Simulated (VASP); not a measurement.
# Si15Sb (a cell with a defect) in VASP: notebook, part 2 of 3

VASP 6.6.1.

## 3. Single point, PBE, collinear spin

The input, INCAR:

```
PREC = Accurate
ENCUT = 400
EDIFF = 1E-6
ISMEAR = -1
SIGMA = 0.01
LREAL = Auto
LASPH = True
NELM = 200
ALGO = Normal
ISIF = 2
LWAVE = False
LCHARG = False
ISPIN = 2
MAGMOM = 0 0 0 0 0.01 0 0 0 0.01 0.01 0 0.01 0 0.01 0.01 0.01 0.01 0.01 0 0 0 0.01 0.01 0.01 0 0 0 0 0 0 0.04 0.04
LORBIT = 11
NUPDOWN = 1.0
GGA = PE
NELECT = 129.0
NBANDS = 91
GGA_COMPAT = False
```

The input, KPOINTS:

```
Automatic mesh
0
Gamma
  1 1 1
```

The input, POSCAR:

```
Si15Sb
1.0
   -5.4697269702      5.4697269702      5.4697269702
    5.4697269702     -5.4697269702      5.4697269702
    5.4697269702      5.4697269702     -5.4697269702
Si Sb
30 2
Direct
   -0.0006099649     -0.0049850858      0.2499800444
   -0.0005896418      0.2502831606     -0.0052606573
   -0.0037911236      0.4998678134      0.7529549591
   -0.0037944041      0.7532425868      0.4995511090
    0.2522818279      0.0002407074     -0.0000091631
    0.2489560288      0.2445611525      0.7491178365
    0.2489498465      0.7493847886      0.2442714530
    0.5042437375      0.0047445180      0.7548327169
    0.5016352615      0.2220513754      0.4995612914
    0.5016050890      0.4998723448      0.2217312901
    0.5042654971      0.7551446022      0.0044233175
    0.7519100073     -0.0005240908      0.4995938691
    0.7427830552      0.2464575563      0.2461656425
    0.7518987116      0.4998725150     -0.0007968016
    0.7793750405      0.7775959568      0.7773016275
   -0.0009921604      0.0002895577      0.4995295164
   -0.0285010390      0.2219741375      0.2216781625
   -0.0009930400      0.4998284933     -0.0000102097
    0.0081359149      0.7531490055      0.7528415599
    0.2466879075     -0.0049279723      0.2443230315
    0.2466942632      0.2445772089     -0.0052038961
    0.2494189439      0.4998570695      0.7775333116
    0.2494151805      0.7777696030      0.4995533853
    0.4985457046     -0.0006102781     -0.0009112526
    0.5019749840      0.2504132391      0.7548332564
    0.5019705147      0.7551465518      0.2500772250
    0.7514551283      0.0046133946      0.7490743094
    0.7548597864      0.2465712516      0.4995707367
    0.7548261562      0.4998585212      0.2462905592
    0.7514564631      0.7493448332      0.0043006596
    0.2287334784      0.4998705690      0.4995995426
    0.5220054389      0.4998137887      0.4995063479
```

Potentials or basis: VASP PAW PBE potentials, release 64 (Si, Sb).

On the command line:

```
> cat potpaw_PBE.64/Si/POTCAR potpaw_PBE.64/Sb/POTCAR > POTCAR
> mpirun -np 1 vasp_gam > vasp.out
```

OUTCAR:

```text
PREC = Accurate
   ENCUT = 400
   EDIFF = 1E-6
   ISMEAR = -1
   LREAL = Auto
   LASPH = True
   NELM = 200
   ISIF = 2
   ISPIN = 2
   LORBIT = 11
   NUPDOWN = 1.0
   GGA = PE
   NELECT = 129.0

 ion  position               nearest neighbor table
   1  0.999  0.995  0.250-  30 2.33  17 2.34  16 2.35  20 2.36
   2  0.999  0.250  0.995-  27 2.33  17 2.34  18 2.35  21 2.36
   3  0.996  0.500  0.753-  22 2.33  18 2.33  19 2.36  28 2.36
   4  0.996  0.753  0.500-  23 2.33  16 2.33  29 2.36  19 2.36
   5  0.252  0.000  1.000-  19 2.33  24 2.34  20 2.35  21 2.35
   6  0.249  0.245  0.749-  21 2.33  22 2.34  16 2.35  25 2.36
[... 24 lines left out ...]
  31  0.229  0.500  0.500-  17 2.57  23 2.57  22 2.57  32 2.78
  32  0.522  0.500  0.500-  15 2.57   9 2.57  10 2.57  31 2.78

  LATTYP: Found a body centered cubic cell.
 ALAT       =    10.9394539404

  Lattice vectors:

 A1 = (  -5.4697269702,   5.4697269702,   5.4697269702)
 A2 = (   5.4697269702,  -5.4697269702,   5.4697269702)
 A3 = (   5.4697269702,   5.4697269702,  -5.4697269702)

Analysis of symmetry for initial positions (statically):
=====================================================================
 Subroutine PRICEL returns:
 Original cell was already a primitive cell.

 Routine SETGRP: Setting up the symmetry group for a
 body centered cubic supercell.

 Subroutine GETGRP returns: Found  1 space group operations
 (whereof  1 operations were pure point group operations)
 out of a pool of 48 trial point group operations.

The static configuration has the point symmetry C_1 .

Analysis of symmetry for dynamics (positions and initial velocities):
=====================================================================
 Subroutine PRICEL returns:
 Original cell was already a primitive cell.

 Routine SETGRP: Setting up the symmetry group for a
 body centered cubic supercell.

 Subroutine GETGRP returns: Found  1 space group operations
 (whereof  1 operations were pure point group operations)
 out of a pool of 48 trial point group operations.

[... 287 lines left out ...]
 spin component 2

 k-point     1 :       0.0000    0.0000    0.0000
  band No.  band energies     occupation
      1      -6.0990      1.00000
      2      -4.7442      1.00000
      3      -4.4450      1.00000
      4      -3.9758      1.00000
      5      -3.9755      1.00000
      6      -3.9130      1.00000
[... 68 lines left out ...]
     75       8.3455      0.00000
     76       8.3885      0.00000
 [bands above 76 left out]

------------------------ aborting loop because EDIFF is reached ----------------------------------------

  FORCE on cell =-STRESS in cart. coord.  units (eV):
  Direction    XX          YY          ZZ          XY          YZ          ZX
  --------------------------------------------------------------------------------------
  -------------------------------------------------------------------------------------
  Total        5.9414056      5.9259619      5.9320639     -0.9488651      0.9443170     -0.9544158
  in kB       14.5426265     14.5048252     14.5197609     -2.3225128      2.3113805     -2.3360990
  external PRESSURE =      14.5224042 kB  Pullay stress =       0.0000000 kB

 VOLUME and BASIS-vectors are now :
 -----------------------------------------------------------------------------
  energy-cutoff  :      400.00
  volume of cell :      654.57
      direct lattice vectors                 reciprocal lattice vectors
    -5.469726970  5.469726970  5.469726970     0.000000000  0.091412241  0.091412241
     5.469726970 -5.469726970  5.469726970     0.091412241  0.000000000  0.091412241
     5.469726970  5.469726970 -5.469726970     0.091412241  0.091412241  0.000000000

 POSITION                                       TOTAL-FORCE (eV/Angst)
 -----------------------------------------------------------------------------------
      1.34339      1.39125      9.54153        -0.101146     -0.034352      0.151343
      1.34343      9.53847      1.39453        -0.102041      0.149464     -0.032904
      1.40361      6.83331      4.06467        -0.169279     -0.134473      0.169186
      1.40347      4.06135      6.83660        -0.169071      0.170324     -0.133870
      4.09108      6.84827     -4.08845         0.233520     -0.069028     -0.067150
      4.07343      4.12151     -1.39807         0.032396      0.101075      0.149608
[... 24 lines left out ...]
      4.21572      1.24963      1.25259         0.309576     -0.301348     -0.307770
      2.61078      2.85355      2.85691        -0.306444      0.306392      0.306994
 -----------------------------------------------------------------------------------
    total drift:                                0.005178     -0.004924     -0.005405

  FREE ENERGIE OF THE ION-ELECTRON SYSTEM (eV)
  ---------------------------------------------------
  free  energy   TOTEN  =      -171.0639466618 eV

  energy  without entropy=     -171.0635507966  energy(sigma->0) =     -171.06374873

 total charge

# of ion       s       p       d       tot
------------------------------------------
    1        0.733   0.952   0.000   1.685
    2        0.733   0.952   0.000   1.685
    3        0.734   0.949   0.000   1.683
    4        0.734   0.949   0.000   1.683
    5        0.739   0.966   0.000   1.705
    6        0.733   0.952   0.000   1.685
[... 24 lines left out ...]
   31        1.127   1.360   0.041   2.528
   32        1.126   1.360   0.041   2.528
--------------------------------------------------
tot         24.378  31.177   0.082  55.637

 magnetization (x)

# of ion       s       p       d       tot
------------------------------------------
    1        0.000  -0.000   0.000   0.000
    2        0.000  -0.000   0.000   0.000
    3        0.001  -0.001   0.000   0.000
    4        0.001  -0.001   0.000   0.000
    5        0.007   0.001   0.000   0.008
    6        0.000  -0.000   0.000   0.000
[... 24 lines left out ...]
   31        0.021   0.017   0.001   0.039
   32        0.021   0.017   0.001   0.039
--------------------------------------------------
tot          0.100   0.079   0.002   0.181
```

OSZICAR:

```text
N       E                     dE             d eps       ncg     rms          rms(c)
DAV:   1     0.589335081377E+03    0.58934E+03   -0.46934E+04   364   0.101E+03
DAV:   2    -0.100021016395E+03   -0.68936E+03   -0.63608E+03   472   0.184E+02
DAV:   3    -0.172668331089E+03   -0.72647E+02   -0.69688E+02   448   0.579E+01
DAV:   4    -0.174709893135E+03   -0.20416E+01   -0.20271E+01   432   0.118E+01
DAV:   5    -0.174762953914E+03   -0.53061E-01   -0.53039E-01   448   0.185E+00    0.200E+01
DAV:   6    -0.172069606626E+03    0.26933E+01   -0.23741E+00   440   0.395E+00    0.125E+01
DAV:   7    -0.171037091588E+03    0.10325E+01   -0.41732E+00   432   0.464E+00    0.165E+00
DAV:   8    -0.171051290900E+03   -0.14199E-01   -0.63465E-01   432   0.202E+00    0.187E+00
DAV:   9    -0.171057903566E+03   -0.66127E-02   -0.42012E-02   416   0.502E-01    0.105E+00
DAV:  10    -0.171062478925E+03   -0.45754E-02   -0.90233E-03   440   0.236E-01    0.300E-01
DAV:  11    -0.171063291206E+03   -0.81228E-03   -0.35077E-03   480   0.153E-01    0.136E-01
DAV:  12    -0.171063751366E+03   -0.46016E-03   -0.12222E-03   408   0.789E-02    0.147E-01
DAV:  13    -0.171063850797E+03   -0.99431E-04   -0.13331E-04   440   0.315E-02    0.589E-02
DAV:  14    -0.171063951775E+03   -0.10098E-03   -0.18388E-04   424   0.339E-02    0.627E-02
DAV:  15    -0.171063942993E+03    0.87827E-05   -0.20170E-05   464   0.120E-02    0.927E-03
DAV:  16    -0.171063944318E+03   -0.13248E-05   -0.61617E-06   424   0.543E-03    0.102E-02
DAV:  17    -0.171063946610E+03   -0.22920E-05   -0.13896E-06   280   0.336E-03    0.128E-03
DAV:  18    -0.171063946662E+03   -0.52198E-07   -0.48093E-07   248   0.152E-03
   1 F= -.17106395E+03 E0= -.17106375E+03  d E =-.395865E-03  mag=     1.0000
```

stdout:

```text
POSCAR found type information on POSCAR SiSb
 POSCAR found :  2 types and      32 ions
 scaLAPACK will be used
 LDA part: xc-table for (Slater+PW92), standard interpolation
 POSCAR, INCAR and KPOINTS ok, starting setup
 FFT: planning ... GRIDC
 FFT: planning ... GRID_SOFT
 FFT: planning ... GRID
 WAVECAR not read
 entering main loop
 the old and the new charge density differ
 old charge density:   130.00000 new  129.00000
    0.200E+01
```

Run time: 4.4 min. Hardware: 1 thread of Intel Xeon 8481C, shared host; peak memory 0.74 GiB.

What came out:

```yaml
Free_energy: -171.0639 eV
Largest_force: 0.531 eV/Å
Net_moment: 1.00 μB per cell
Site_moments: Si +0.00, +0.01 (each value once); Sb +0.04 μB
Valence_electrons_inside_the_program's_atomic_spheres: Si 1.69, 1.68, 1.71, 1.67 (each value once); Sb 2.53
```

Forces on the atoms (eV/Å):
```
Si  -0.101 -0.034  0.151
Si  -0.102  0.149 -0.033
Si  -0.169 -0.134  0.169
Si  -0.169  0.170 -0.134
Si   0.234 -0.069 -0.067
Si   0.032  0.101  0.150
Si   0.032  0.149  0.103
Si  -0.151 -0.033  0.100
Si  -0.093  0.093 -0.063
Si  -0.093 -0.062  0.092
Si  -0.151  0.101 -0.033
Si   0.067 -0.068 -0.234
Si   0.133  0.170  0.169
Si   0.067 -0.233 -0.067
Si   0.064  0.093  0.095
Si  -0.067  0.067  0.232
Si  -0.062 -0.096 -0.096
Si  -0.067  0.230  0.066
Si  -0.132 -0.170 -0.170
Si   0.149  0.039 -0.103
Si   0.149 -0.103  0.038
Si   0.095  0.060 -0.095
Si   0.096 -0.095  0.061
Si  -0.233  0.066  0.068
Si  -0.039 -0.149 -0.103
Si  -0.038 -0.103 -0.149
Si   0.103  0.040 -0.150
Si   0.170 -0.171  0.134
Si   0.170  0.134 -0.170
Si   0.103 -0.149  0.039
Sb   0.310 -0.301 -0.308
Sb  -0.306  0.306  0.307
```

Caveat: the k points lie up to 0.81 Å⁻¹ apart, too coarse for converged energies, forces and pressures; the cell carries a net charge on a neutralising background, which shifts energy and pressure; the cell is charged against a uniform background, so pressure and absolute levels hang on convention; spin-orbit coupling is left out, which moves the levels of the heavy elements; the total moment is fixed, so each spin has its own Fermi level and the state may be an excited one.

## 4. Single point, PBE

The input, INCAR:

```
  PREC = Accurate
  ENCUT = 400
  EDIFF = 1E-6
  ISMEAR = 0
  SIGMA = 0.01
  LREAL = Auto
  LASPH = T
  NELM = 120
  ALGO = Normal
  ISIF = 2
  LWAVE = F
  LCHARG = F
  GGA = PE
  NBANDS = 87
  GGA_COMPAT = F
```

The input, KPOINTS:

```
Automatic mesh
0
Gamma
  1 1 1
  0.25 0.25 0.25
```

The input, POSCAR:

```
Si15Sb
1.0
   -5.4697269702      5.4697269702      5.4697269702
    5.4697269702     -5.4697269702      5.4697269702
    5.4697269702      5.4697269702     -5.4697269702
Si Sb
30 2
Direct
   -0.0016761500     -0.0060008876      0.2497556624
   -0.0017951273      0.2497895114     -0.0058904823
   -0.0039787858      0.4995720045      0.7536413582
   -0.0039223213      0.7533293338      0.4998893285
    0.2505496717     -0.0001092747     -0.0000210317
    0.2483689529      0.2437133378      0.7499278037
    0.2481364518      0.7497226232      0.2437580134
    0.5040737110      0.0053773838      0.7554453293
    0.4996313371      0.2173469648      0.5000505217
    0.4992072872      0.4996355360      0.2170475575
    0.5039883810      0.7553129331      0.0057810152
    0.7506445201     -0.0003954687      0.4999454545
    0.7421638185      0.2457258710      0.2460294960
    0.7504017971      0.4997311596      0.0000167713
    0.7814774387      0.7815776113      0.7820123739
   -0.0011737485     -0.0004543467      0.4997280451
   -0.0316283500      0.2179003744      0.2179587137
   -0.0015918299      0.4996797098     -0.0003179379
    0.0073538640      0.7532953992      0.7535929825
    0.2457279762     -0.0057756098      0.2445019178
    0.2453741919      0.2441946815     -0.0058938257
    0.2503212030      0.4994163854      0.7828556356
    0.2502721579      0.7820461474      0.4994483241
    0.4985667447     -0.0004873693     -0.0003048256
    0.5011551570      0.2495092828      0.7555009637
    0.5010084817      0.7552369328      0.2497971632
    0.7513591493      0.0052575440      0.7500858271
    0.7536640970      0.2458419002      0.4998639176
    0.7535929595      0.4995752312      0.2462861667
    0.7511628109      0.7498152686      0.0056874895
    0.2278986615      0.5000406529      0.5004370082
    0.5218738433      0.4993889128      0.4995197550
```

Potentials or basis: VASP PAW PBE potentials, release 64 (Si, Sb).

On the command line:

```
> cat potpaw_PBE.64/Si/POTCAR potpaw_PBE.64/Sb/POTCAR > POTCAR
> mpirun -np 1 vasp_std > vasp.out
```

OUTCAR:

```text
PREC = Accurate
   ENCUT = 400
   EDIFF = 1E-6
   ISMEAR = 0
   LREAL = Auto
   LASPH = T
   NELM = 120
   ISIF = 2
   GGA = PE

 ion  position               nearest neighbor table
   1  0.998  0.994  0.250-  30 2.32  17 2.33  16 2.35  20 2.36
   2  0.998  0.250  0.994-  27 2.32  17 2.33  18 2.35  21 2.36
   3  0.996  0.500  0.754-  18 2.32  22 2.33  28 2.37  19 2.37
   4  0.996  0.753  0.500-  16 2.32  23 2.33  29 2.37  19 2.37
   5  0.251  1.000  1.000-  19 2.32  21 2.35  20 2.35  24 2.35
   6  0.248  0.244  0.750-  21 2.32  22 2.33  16 2.35  25 2.36
[... 341 lines left out ...]
  Total       14.9776587     14.9778411     14.9735933      0.7655821     -0.8364972      0.7415607
  in kB       36.6604317     36.6608781     36.6504809      1.8738957     -2.0474727      1.8150990
  external PRESSURE =      36.6572636 kB  Pullay stress =       0.0000000 kB

 VOLUME and BASIS-vectors are now :
 -----------------------------------------------------------------------------
  energy-cutoff  :      400.00
  volume of cell :      654.57
      direct lattice vectors                 reciprocal lattice vectors
    -5.469726970  5.469726970  5.469726970     0.000000000  0.091412241  0.091412241
     5.469726970 -5.469726970  5.469726970     0.091412241  0.000000000  0.091412241
     5.469726970  5.469726970 -5.469726970     0.091412241  0.091412241  0.000000000

 POSITION                                       TOTAL-FORCE (eV/Angst)
 -----------------------------------------------------------------------------------
      1.34244      1.38975      9.53137        -0.004481     -0.001865      0.014000
      1.34388      9.53114      1.38868        -0.006160      0.014481     -0.002250
      1.40677      6.83765      4.05827        -0.013410     -0.002338      0.012408
      1.40649      4.06203      6.83452        -0.011635      0.005171      0.007517
      9.56830      1.37092      1.36996        -0.010334      0.013272      0.003886
      4.07644      4.12737     -1.41034        -0.001800      0.002366      0.007857
[... 24 lines left out ...]
      4.22580      1.24871      1.24438         0.017069     -0.007139     -0.016792
      2.60925      2.85522      2.85379        -0.010868      0.004879      0.017017
 -----------------------------------------------------------------------------------
    total drift:                               -0.003009      0.000067     -0.000592

  FREE ENERGIE OF THE ION-ELECTRON SYSTEM (eV)
  ---------------------------------------------------
  free  energy   TOTEN  =      -165.5031689264 eV

  energy  without entropy=     -165.5031689264  energy(sigma->0) =     -165.50316893
```

OSZICAR:

```text
N       E                     dE             d eps       ncg     rms          rms(c)
DAV:   1     0.310704959429E+03    0.31070E+03   -0.42274E+04   174   0.100E+03
DAV:   2    -0.139131033847E+03   -0.44984E+03   -0.42664E+03   213   0.166E+02
DAV:   3    -0.168501410425E+03   -0.29370E+02   -0.28486E+02   212   0.398E+01
[... 11 lines left out ...]
DAV:  15    -0.165503173600E+03   -0.93934E-05   -0.92215E-05   196   0.223E-02    0.510E-02
DAV:  16    -0.165503171853E+03    0.17477E-05   -0.52761E-06   196   0.551E-03    0.298E-02
DAV:  17    -0.165503166972E+03    0.48812E-05   -0.98268E-06   196   0.784E-03    0.717E-03
DAV:  18    -0.165503168146E+03   -0.11742E-05   -0.30616E-06   172   0.397E-03    0.870E-03
DAV:  19    -0.165503168926E+03   -0.78067E-06   -0.77133E-07   116   0.231E-03
   1 F= -.16550317E+03 E0= -.16550317E+03  d E =-.107083E-32
```

It took 2.3 min on 1 thread of Intel Xeon (Emerald Rapids), shared host; peak memory 0.53 GiB.

What came out:

* Free energy: -165.5032 eV
* Pressure: 3.7 GPa
* Largest force: 0.033 eV/Å

Forces on the atoms (eV/Å):
```
Si  -0.004 -0.002  0.014
Si  -0.006  0.014 -0.002
Si  -0.013 -0.002  0.012
Si  -0.012  0.005  0.008
Si  -0.010  0.013  0.004
Si  -0.002  0.002  0.008
Si  -0.001  0.016  0.004
Si  -0.014 -0.004  0.004
Si  -0.009  0.010 -0.024
Si  -0.010 -0.002  0.014
Si  -0.009  0.005  0.002
Si  -0.011  0.014  0.000
Si   0.001  0.008  0.012
Si  -0.007  0.003  0.004
Si   0.017  0.014  0.014
Si   0.008 -0.009 -0.012
Si  -0.020 -0.011 -0.019
Si   0.001  0.005 -0.004
Si   0.005 -0.004 -0.006
Si  -0.001 -0.010 -0.013
Si  -0.001 -0.009 -0.004
Si   0.015  0.001 -0.006
Si   0.031 -0.008  0.007
Si   0.005 -0.010 -0.008
Si   0.004 -0.003 -0.006
Si   0.004 -0.008  0.001
Si   0.011 -0.008 -0.006
Si   0.008 -0.005  0.005
Si   0.010 -0.008 -0.007
Si   0.005 -0.008  0.002
Sb   0.017 -0.007 -0.017
Sb  -0.011  0.005  0.017
```

Stress tensor (GPa, compression positive):
```
 3.67  0.19  0.18
 0.19  3.67 -0.20
 0.18 -0.20  3.67
```

Levels at points of the mesh, in eV from the Fermi level:
| k point | band 63 | band 64 | band 65 | band 66 | band 67 | band 68 |
| --- | --- | --- | --- | --- | --- | --- |
| (0.25, 0.25, 0.25) | -1.70 | -1.69 | -0.08 | 0.16 | 0.25 | 0.25 |

Caveat: the k points lie up to 0.81 Å⁻¹ apart, too coarse for converged energies, forces and pressures; spin-orbit coupling is left out, which moves the levels of the heavy elements.

(Continued in part 3 of 3.)
